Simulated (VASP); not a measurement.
Rb2CoF6, 9 atoms in the cell. The structure is cubic, space group Fm-3m (No. 225). The conventional cell has a = 8.428 Å, b = 8.428 Å, c = 8.428 Å, α = 90.00°, β = 90.00°, γ = 90.00°. Around F (site symmetry 4mm) lie 1 Co at 1.64 Å. Rb (site symmetry -43m) is surrounded by 12 F at 3.02 Å. Around Co (site symmetry m-3m) lie 6 F at 1.64 Å. 

| Item | Value |
| --- | --- |
| Program | VASP 6.6.1 |
| Task | single point |
| Functional | PBE |
| Potentials or basis | VASP PAW PBE potentials, release 64 (F, Rb_sv, Co) |
| Cutoff | 520 eV |
| k mesh | 4 × 4 × 4 |
| Occupations | tetrahedron |
| Spin | no spin polarisation |
| Dipole correction | no |
| Further INCAR settings | ALGO = Normal; EDIFF = 1e-06; NBANDS = 44 |

Potentials or basis: VASP PAW PBE potentials, release 64 (F, Rb_sv, Co).

Launch:

```sh
$ cat potpaw_PBE.64/F/POTCAR potpaw_PBE.64/Rb_sv/POTCAR potpaw_PBE.64/Co/POTCAR > POTCAR
$ mpirun -np 1 vasp_std > vasp.out
```

Hardware: 1 thread of Intel(R) Xeon(R) Platinum 8559C (Emerald Rapids), on a shared host.

**Question.** Estimate the wall time of this run.

**Answer.** Wall time 62 s on 1 thread of Intel(R) Xeon(R) Platinum 8559C (Emerald Rapids), on a shared host, peak memory 0.33 GiB. Counts: scf iterations 16, k points 8.
